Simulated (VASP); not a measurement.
A run of VASP 6.6.1:

Contents of INCAR:

```
ALGO = Normal ; EDIFF = 1E-7
ENCUT = 520 ; GGA = PE
ISIF = 2 ; ISMEAR = 0
LASPH = T ; LCHARG = F
LREAL = F ; LWAVE = F
NBANDS = 24 ; NELM = 60
PREC = Accurate ; SIGMA = 0.05
```

KPOINTS

```
k-points
0
Gamma
  10 10 10
```

File POSCAR:

```
LaSi3Os
1.0
   -2.1460206001      2.1460206001      5.0158947349
    2.1460206001     -2.1460206001      5.0158947349
    2.1460206001      2.1460206001     -5.0158947349
La Os Si
1 1 3
Direct
    0.9980251563      0.9980251563      0.0000000000
    0.6550798298      0.6550798298      0.0000000000
    0.4190049463      0.4190049463      0.0000000000
    0.2609445338      0.7609445338      0.5000000000
    0.7609445338      0.2609445338      0.5000000000
```

Potentials or basis: VASP PAW PBE potentials, release 64 (La, Os, Si).

Run with:

```bash
$ cat potpaw_PBE.64/La/POTCAR potpaw_PBE.64/Os/POTCAR potpaw_PBE.64/Si/POTCAR > POTCAR
$ mpirun -np 1 vasp_std > vasp.out
```

Hardware: 1 thread of AMD EPYC 9R45 96-Core Processor (Zen 5), with other jobs on the host.

Task: How long does it take, and how much memory?

Result: Wall time 5.2 min on 1 thread of AMD EPYC 9R45 96-Core Processor (Zen 5), on a shared host, peak memory 0.5 GiB. Counts: scf iterations 15, k points 102.
